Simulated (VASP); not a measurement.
# W14SeS27 (a cell with a defect) in VASP: single point with PBE

Aim: the single point of W14SeS27 (a cell with a defect) with PBE.

Program: VASP 6.6.1. These are calculated values, not measurements. Logs are shortened: lines on timing, memory, paths and dates and some standing lists are left out, and cuts for length are marked.

## (1) The cell of the first run

The cell holds a defect, 42 atoms: a = 8.434 Å, b = 8.434 Å, c = 14.871 Å, α = 90.00°, β = 90.00°, γ = 120.00°.

## (2) Single point, PBE

File INCAR:

```
PREC = Accurate
ENCUT = 520
EDIFF = 1E-7
ISMEAR = 0
SIGMA = 0.01
LREAL = Auto
LASPH = True
NELM = 60
ALGO = Normal
ISIF = 2
LWAVE = False
LCHARG = True
GGA = PE
LVHAR = True
NBANDS = 209
KPAR = 2
NCORE = 2
```

File KPOINTS:

```
Automatic mesh
0
Gamma
  2 2 2
```

File POSCAR:

```
W14SeS27
1.0
    6.3755503444      5.5213885614      0.0000000000
    1.5938875861     -8.2820828421      0.0000000000
    0.0000000000      0.0000000000    -14.8712805030
W Se S
14 1 27
Direct
    0.3333333333      0.6666666667      0.7502374110
    0.1904592835      0.2380791807      0.7502391743
    0.0476198972      0.8095407165      0.7502391743
    0.6190742402      0.5238174035      0.7502413431
    0.4761825965      0.0952568367      0.7502413431
    0.9047431633      0.3809257598      0.7502413431
    0.7619208193      0.9523801028      0.7502391743
    0.5255444263      0.9069932457      0.2497595085
    0.3814488194      0.4744555737      0.2497595085
    0.2378932486      0.0472241291      0.2488803761
    0.8093308805      0.7621067514      0.2488803761
    0.6666666667      0.3333333333      0.2485086353
    0.0930067543      0.6185511806      0.2497595085
    0.9527758709      0.1906691195      0.2488803761
    0.3333333333      0.6666666667      0.3669081315
    0.1898696329      0.2363048466      0.3547346540
    0.0464352136      0.8101303671      0.3547346540
    0.6205390868      0.5234857813      0.3546124967
    0.4765142187      0.0970533055      0.3546124967
    0.9029466945      0.3794609132      0.3546124967
    0.7636951534      0.9535647864      0.3547346540
    0.5238081709      0.9047623084      0.8558862897
    0.3809541375      0.4761918291      0.8558862897
    0.2380896309      0.0476201469      0.8558983833
    0.8095305160      0.7619103691      0.8558983833
    0.6666666667      0.3333333333      0.8558998182
    0.0952376916      0.6190458625      0.8558862897
    0.9523798531      0.1904694840      0.8558983833
    0.3333333333      0.6666666667      0.1459672484
    0.1908993871      0.2381920920      0.1433322970
    0.0472927049      0.8091006129      0.1433322970
    0.6187528199      0.5240038603      0.1431922884
    0.4759961397      0.0947489596      0.1431922884
    0.9052510404      0.3812471801      0.1431922884
    0.7618079080      0.9527072951      0.1433322970
    0.5238275126      0.9047917232      0.6445994307
    0.3809642106      0.4761724874      0.6445994307
    0.2380917033      0.0476253691      0.6445871568
    0.8095336658      0.7619082967      0.6445871568
    0.6666666667      0.3333333333      0.6445885600
    0.0952082768      0.6190357894      0.6445994307
    0.9523746309      0.1904663342      0.6445871568
```

Potentials or basis: VASP PAW PBE potentials, release 64 (W_sv, Se, S).

Launch:

```console
> cat potpaw_PBE.64/W_sv/POTCAR potpaw_PBE.64/Se/POTCAR potpaw_PBE.64/S/POTCAR > POTCAR
> mpirun -np 4 vasp_std > vasp.out
```

OUTCAR:

```text
PREC = Accurate
   ENCUT = 520
   EDIFF = 1E-7
   ISMEAR = 0
   LREAL = Auto
   LASPH = True
   NELM = 60
   ISIF = 2
   GGA = PE

 ion  position               nearest neighbor table
   1  0.333  0.667  0.750-  27 2.42  22 2.42  23 2.42  41 2.42  36 2.42  37 2.42   3 3.19   7 3.19
                             2 3.19   5 3.19   6 3.19   4 3.19
   2  0.190  0.238  0.750-  38 2.42  37 2.42  42 2.42  28 2.42  24 2.42  23 2.42   7 3.19   3 3.19
                             5 3.19   6 3.19   1 3.19   4 3.19
   3  0.048  0.810  0.750-  39 2.42  41 2.42  38 2.42  24 2.42  25 2.42  27 2.42   7 3.19   2 3.19
                             4 3.19   5 3.19   1 3.19   6 3.19
   4  0.619  0.524  0.750-  37 2.42  40 2.42  39 2.42  25 2.42  26 2.42  23 2.42   3 3.19   5 3.19
                             6 3.19   7 3.19   1 3.19   2 3.19
   5  0.476  0.095  0.750-  36 2.42  40 2.42  38 2.42  24 2.42  26 2.42  22 2.42   2 3.19   6 3.19
                             4 3.19   3 3.19   1 3.19   7 3.19
   6  0.905  0.381  0.750-  41 2.42  40 2.42  42 2.42  28 2.42  26 2.42  27 2.42   7 3.19   5 3.19
                             4 3.19   2 3.19   1 3.19   3 3.19
   7  0.762  0.952  0.750-  42 2.42  36 2.42  39 2.42  25 2.42  28 2.42  22 2.42   2 3.19   3 3.19
                             6 3.19   4 3.19   1 3.19   5 3.19
   8  0.526  0.907  0.250-  29 2.42  19 2.42  21 2.42  33 2.42  35 2.42  15 2.55  12 3.17  14 3.18
                            11 3.19  10 3.19  13 3.22   9 3.22
   9  0.381  0.474  0.250-  29 2.42  18 2.42  16 2.42  32 2.42  30 2.42  15 2.55  12 3.17  10 3.18
                            14 3.19  11 3.19  13 3.22   8 3.22
  10  0.238  0.047  0.249-  16 2.41  31 2.42  30 2.42  19 2.42  17 2.42  33 2.42   9 3.18  13 3.19
                             8 3.19  11 3.19  14 3.19  12 3.19
  11  0.809  0.762  0.249-  17 2.41  35 2.42  31 2.42  18 2.42  21 2.42  32 2.42  13 3.18   8 3.19
                             9 3.19  10 3.19  14 3.19  12 3.19
[... 32 lines left out ...]
  41  0.095  0.619  0.645-   3 2.42   6 2.42   1 2.42
  42  0.952  0.190  0.645-   7 2.42   2 2.42   6 2.42

  LATTYP: Found a hexagonal cell.
 ALAT       =     8.4340603413
 C/A-ratio  =     1.7632409422

  Lattice vectors:

 A1 = (   6.3755503444,   5.5213885614,   0.0000000000)
 A2 = (   1.5938875861,  -8.2820828421,   0.0000000000)
 A3 = (   0.0000000000,   0.0000000000, -14.8712805030)

Analysis of symmetry for initial positions (statically):
=====================================================================
 Subroutine PRICEL returns:
 Original cell was already a primitive cell.

 Routine SETGRP: Setting up the symmetry group for a
 hexagonal supercell.

 Subroutine GETGRP returns: Found  3 space group operations
 (whereof  3 operations were pure point group operations)
 out of a pool of 24 trial point group operations.

The static configuration has the point symmetry C_3 .

Analysis of symmetry for dynamics (positions and initial velocities):
=====================================================================
 Subroutine PRICEL returns:
 Original cell was already a primitive cell.

 Routine SETGRP: Setting up the symmetry group for a
 hexagonal supercell.

 Subroutine GETGRP returns: Found  3 space group operations
 (whereof  3 operations were pure point group operations)
 out of a pool of 24 trial point group operations.

The dynamic configuration has the point symmetry C_3 .

 Subroutine INISYM returns: Found  3 space group operations
 (whereof  3 operations are pure point group operations),
 and found     1 'primitive' translations

----------------------------------------------------------------------------------------

                                     Primitive cell

  volume of cell :     916.1201

  direct lattice vectors                    reciprocal lattice vectors
     6.375550344  5.521388561  0.000000000     0.134442175  0.025873409  0.000000000
     1.593887586 -8.282082842  0.000000000     0.089628117 -0.103493635  0.000000000
     0.000000000  0.000000000-14.871280503     0.000000000  0.000000000 -0.067243705

  length of vectors
     8.434060341  8.434060341 14.871280503     0.136909210  0.136909210  0.067243705

  position of ions in fractional coordinates (direct lattice)
     0.333333333  0.666666667  0.750237411
     0.190459283  0.238079181  0.750239174
     0.047619897  0.809540717  0.750239174
     0.619074240  0.523817403  0.750241343
     0.476182597  0.095256837  0.750241343
     0.904743163  0.380925760  0.750241343
[... 34 lines left out ...]
     0.095208277  0.619035789  0.644599431
     0.952374631  0.190466334  0.644587157

  ion indices of the primitive-cell ions
   primitive index   ion index
                 1           1
                 2           2
                 3           3
                 4           4
                 5           5
                 6           6
[... 34 lines left out ...]
                41          41
                42          42

----------------------------------------------------------------------------------------

 KPOINTS: Automatic mesh

Automatic generation of k-mesh.
 Grid dimensions read from file:
 generate k-points for:    2    2    2

 Generating k-lattice:

  Cartesian coordinates                     Fractional coordinates (reciprocal lattice)
     0.067221088  0.012936704  0.000000000     0.500000000  0.000000000  0.000000000
     0.044814058 -0.051746817  0.000000000    -0.000000000  0.500000000  0.000000000
     0.000000000  0.000000000 -0.033621853     0.000000000  0.000000000  0.500000000

  Length of vectors
     0.068454605  0.068454605  0.033621853

  Shift w.r.t. Gamma in fractional coordinates (k-lattice)
     0.000000000  0.000000000  0.000000000

 Subroutine IBZKPT returns following result:
 ===========================================

 Found      4 irreducible k-points:

 Following reciprocal coordinates:
            Coordinates               Weight
  0.000000  0.000000  0.000000      1.000000
  0.500000 -0.000000  0.000000      3.000000
  0.000000  0.000000  0.500000      1.000000
  0.500000 -0.000000  0.500000      3.000000
   k-points           NKPTS =      4   k-points in BZ     NKDIM =      4   number of bands    NBANDS=    209
   number of dos      NEDOS =    301   number of ions     NIONS =     42
   total plane-waves  NPLWV = 458752
   dimension x,y,z NGX =    64 NGY =   64 NGZ =  112
   dimension x,y,z NGXF=   128 NGYF=  128 NGZF=  224
   ions per type =              14   1  27
   NGX,Y,Z   is equivalent  to a cutoff of  12.62, 12.62, 12.52 a.u.
   NGXF,Y,Z  is equivalent  to a cutoff of  25.23, 25.23, 25.04 a.u.
 SYSTEM =  unknown system
   PREC   = accura    normal or accurate (medium, high low for compatibility)
   ISTART =      0    job   : 0-new  1-cont  2-samecut
   ICHARG =      2    charge: 1-file 2-atom 10-const
   ISPIN  =      1    spin polarized calculation?
   LNONCOLLINEAR =      F non collinear calculations
   LSORBIT =      F    spin-orbit coupling
   LASPH  =      T    aspherical Exc in radial PAW
   ENCUT  =  520.0 eV  38.22 Ry    6.18 a.u.  15.68 15.68 27.65*2*pi/ulx,y,z
   NELM   =     60;   NELMIN=  2; NELMDL= -5     # of ELM steps
   EDIFF  = 0.1E-06   stopping-criterion for ELM
   LREAL  =      T    real-space projection
   EDIFFG = 0.1E-05   stopping-criterion for IOM
   NSW    =      0    number of steps for IOM
   IBRION =     -1    ionic relax: 0-MD 1-quasi-New 2-CG
   NFREE  =      0    steps in history (QN), initial steepest desc. (CG)
   ISIF   =      2    stress and relaxation
   ISYM   =      2    0-nonsym 1-usesym 2-fastsym
   POTIM  = 0.5000    time-step for ionic-motion
   TEBEG  =    0.0;   TEEND  =   0.0 temperature during run
   PSTRESS=    0.0 pullay stress
   NELECT =     364.0000    total number of electrons
   NUPDOWN=      -1.0000    fix difference up-down
   EMIN   =  10.00;   EMAX   =-10.00  energy-range for DOS
   EFERMI =   0.00;   METHOD = LEGACY
   ISMEAR =     0;   SIGMA  =   0.01  broadening in eV -4-tet -1-fermi 0-gaus
   EFERMI_NEDOS =   21; number of points for ismear=-14 and -15
   IALGO  =     38    algorithm
   IMIX   =      4    mixing-type and parameters
     AMIX     =   0.40;   BMIX     =  1.00
     AMIX_MAG =   1.60;   BMIX_MAG =  1.00
  volume/ion in A,a.u.               =      21.81       147.20
  Fermi-wavevector in a.u.,A,eV,Ry     =   1.203533  2.274347 19.707910  1.448490
  Thomas-Fermi vector in A             =   2.339283
   LORBIT       =      0    0 simple, 1 ext, 2 COOP (PROOUT), +10 PAW based schemes
   GGA     = PE    functional components
   LHFCALC =     F    Hartree Fock is set to
   AEXX    =    0.0000 exact exchange contribution
   IVDW    =     0    specifies the selected vdW correction
   LEPSILON=     F    determine dielectric tensor
   LRPA    =     F    only Hartree local field effects (RPA)
 non-spin polarized calculation
 Gauss-broadening in eV      SIGMA  =   0.01
  energy-cutoff  :      520.00
  volume of cell :      916.12
 maximum number of plane-waves:     24680
 NGX is ok and might be reduce to    64
   NGX = 31   NGY = 31   NGZ = 55

 number of electron     363.9999981 magnetization

 Free energy of the ion-electron system (eV)
  ---------------------------------------------------
  ext. energy  EPLUGINS =         0.00000000
  ---------------------------------------------------
  free energy    TOTEN  =      -330.49453080 eV

  energy without entropy =     -330.49453080  energy(sigma->0) =     -330.49453080

 E-fermi :   4.7507     XC(G=0):  -9.5169

 val. band max:        4.6871386282   @ k =   0.0000   0.0000   0.0000
 cond. band min:       6.6180978534   @ k =   0.5000  -0.0000   0.0000
 fundamental gap:      1.9309592252
 Fermi energy:         4.7507207297

 k-point     1 :       0.0000    0.0000    0.0000
  band No.  band energies     occupation
      1     -69.5415      2.00000
      2     -69.5276      2.00000
      3     -69.5273      2.00000
      4     -69.5273      2.00000
      5     -69.5272      2.00000
      6     -69.5271      2.00000
[... 777 lines left out ...]
    193       6.8834      0.00000
    194       6.9003      0.00000
 [bands above 194 left out]

------------------------ aborting loop because EDIFF is reached ----------------------------------------

  FORCE on cell =-STRESS in cart. coord.  units (eV):
  Direction    XX          YY          ZZ          XY          YZ          ZX
  --------------------------------------------------------------------------------------
  -------------------------------------------------------------------------------------
  Total        1.8024730      1.8024730     -0.1589807      0.0000001     -0.0000000      0.0000000
  in kB        3.1522957      3.1522957     -0.2780370      0.0000001     -0.0000000      0.0000000
  external PRESSURE =       2.0088515 kB  Pullay stress =       0.0000000 kB

 VOLUME and BASIS-vectors are now :
 -----------------------------------------------------------------------------
  energy-cutoff  :      520.00
  volume of cell :      916.12
      direct lattice vectors                 reciprocal lattice vectors
     6.375550344  5.521388561  0.000000000     0.134442175  0.025873409  0.000000000
     1.593887586 -8.282082842  0.000000000     0.089628117 -0.103493635  0.000000000
     0.000000000  0.000000000-14.871280503     0.000000000  0.000000000 -0.067243705

 POSITION                                       TOTAL-FORCE (eV/Angst)
 -----------------------------------------------------------------------------------
      3.18778     -3.68093    -11.15699        -0.000000     -0.000000     -0.000724
      1.59375     -0.92019    -11.15702        -0.000258     -0.000129     -0.001248
      1.59392     -6.44176    -11.15702         0.000241     -0.000158     -0.001248
      4.78185     -0.92015    -11.15705         0.000203     -0.000302     -0.000090
      3.18775      1.84026    -11.15705        -0.000363     -0.000025     -0.000090
      6.37539      1.84058    -11.15705         0.000160      0.000327     -0.000090
[... 34 lines left out ...]
      1.59368     -4.60122     -9.58602        -0.001594     -0.001394      0.003638
      6.37549      3.68097     -9.58584        -0.000258     -0.000851      0.004739
 -----------------------------------------------------------------------------------
    total drift:                                0.000000      0.000001     -0.002603

  FREE ENERGIE OF THE ION-ELECTRON SYSTEM (eV)
  ---------------------------------------------------
  free  energy   TOTEN  =      -330.4945308016 eV

  energy  without entropy=     -330.4945308016  energy(sigma->0) =     -330.49453080
```

Run time: 15 min. Hardware: 4 MPI ranks of Oxide Virtual Turin-like, shared host; peak memory 0.66 GiB.

Results:

| Quantity | Value |
| --- | --- |
| Free energy | -330.4945 eV |
| Pressure | 0.2 GPa |
| Largest force | 0.040 eV/Å |
| Band gap on the k mesh | 1.93 eV |

Forces on the atoms (eV/Å):
```
W    0.000  0.000 -0.001
W    0.000  0.000 -0.001
W    0.000  0.000 -0.001
W    0.000  0.000  0.000
W    0.000  0.000  0.000
W    0.000  0.000  0.000
W    0.000  0.000 -0.001
W    0.014 -0.008  0.014
W    0.000  0.016  0.014
W   -0.001  0.000  0.001
W    0.000 -0.001  0.001
W    0.000  0.000  0.000
W   -0.014 -0.008  0.014
W    0.001  0.000  0.001
Se   0.000  0.000 -0.040
S    0.000  0.002 -0.005
S   -0.002 -0.001 -0.005
S    0.002  0.000 -0.002
S   -0.001 -0.001 -0.002
S   -0.001  0.002 -0.002
S    0.001 -0.001 -0.005
S    0.002  0.000 -0.002
S   -0.001  0.001 -0.002
S    0.001 -0.001 -0.005
S    0.000  0.001 -0.005
S    0.000  0.000 -0.003
S   -0.001 -0.002 -0.002
S   -0.001 -0.001 -0.005
S    0.000  0.000  0.003
S    0.001  0.001  0.002
S   -0.001  0.000  0.002
S   -0.001 -0.001  0.003
S   -0.001  0.001  0.003
S    0.002  0.000  0.003
S    0.000 -0.001  0.002
S    0.002 -0.001  0.004
S    0.000  0.002  0.004
S    0.001  0.000  0.005
S   -0.001  0.001  0.005
S    0.000  0.000  0.002
S   -0.002 -0.001  0.004
S    0.000 -0.001  0.005
```

Caveat: the k points lie up to 0.43 Å⁻¹ apart; spin-orbit coupling is left out, which moves the levels of the heavy elements.
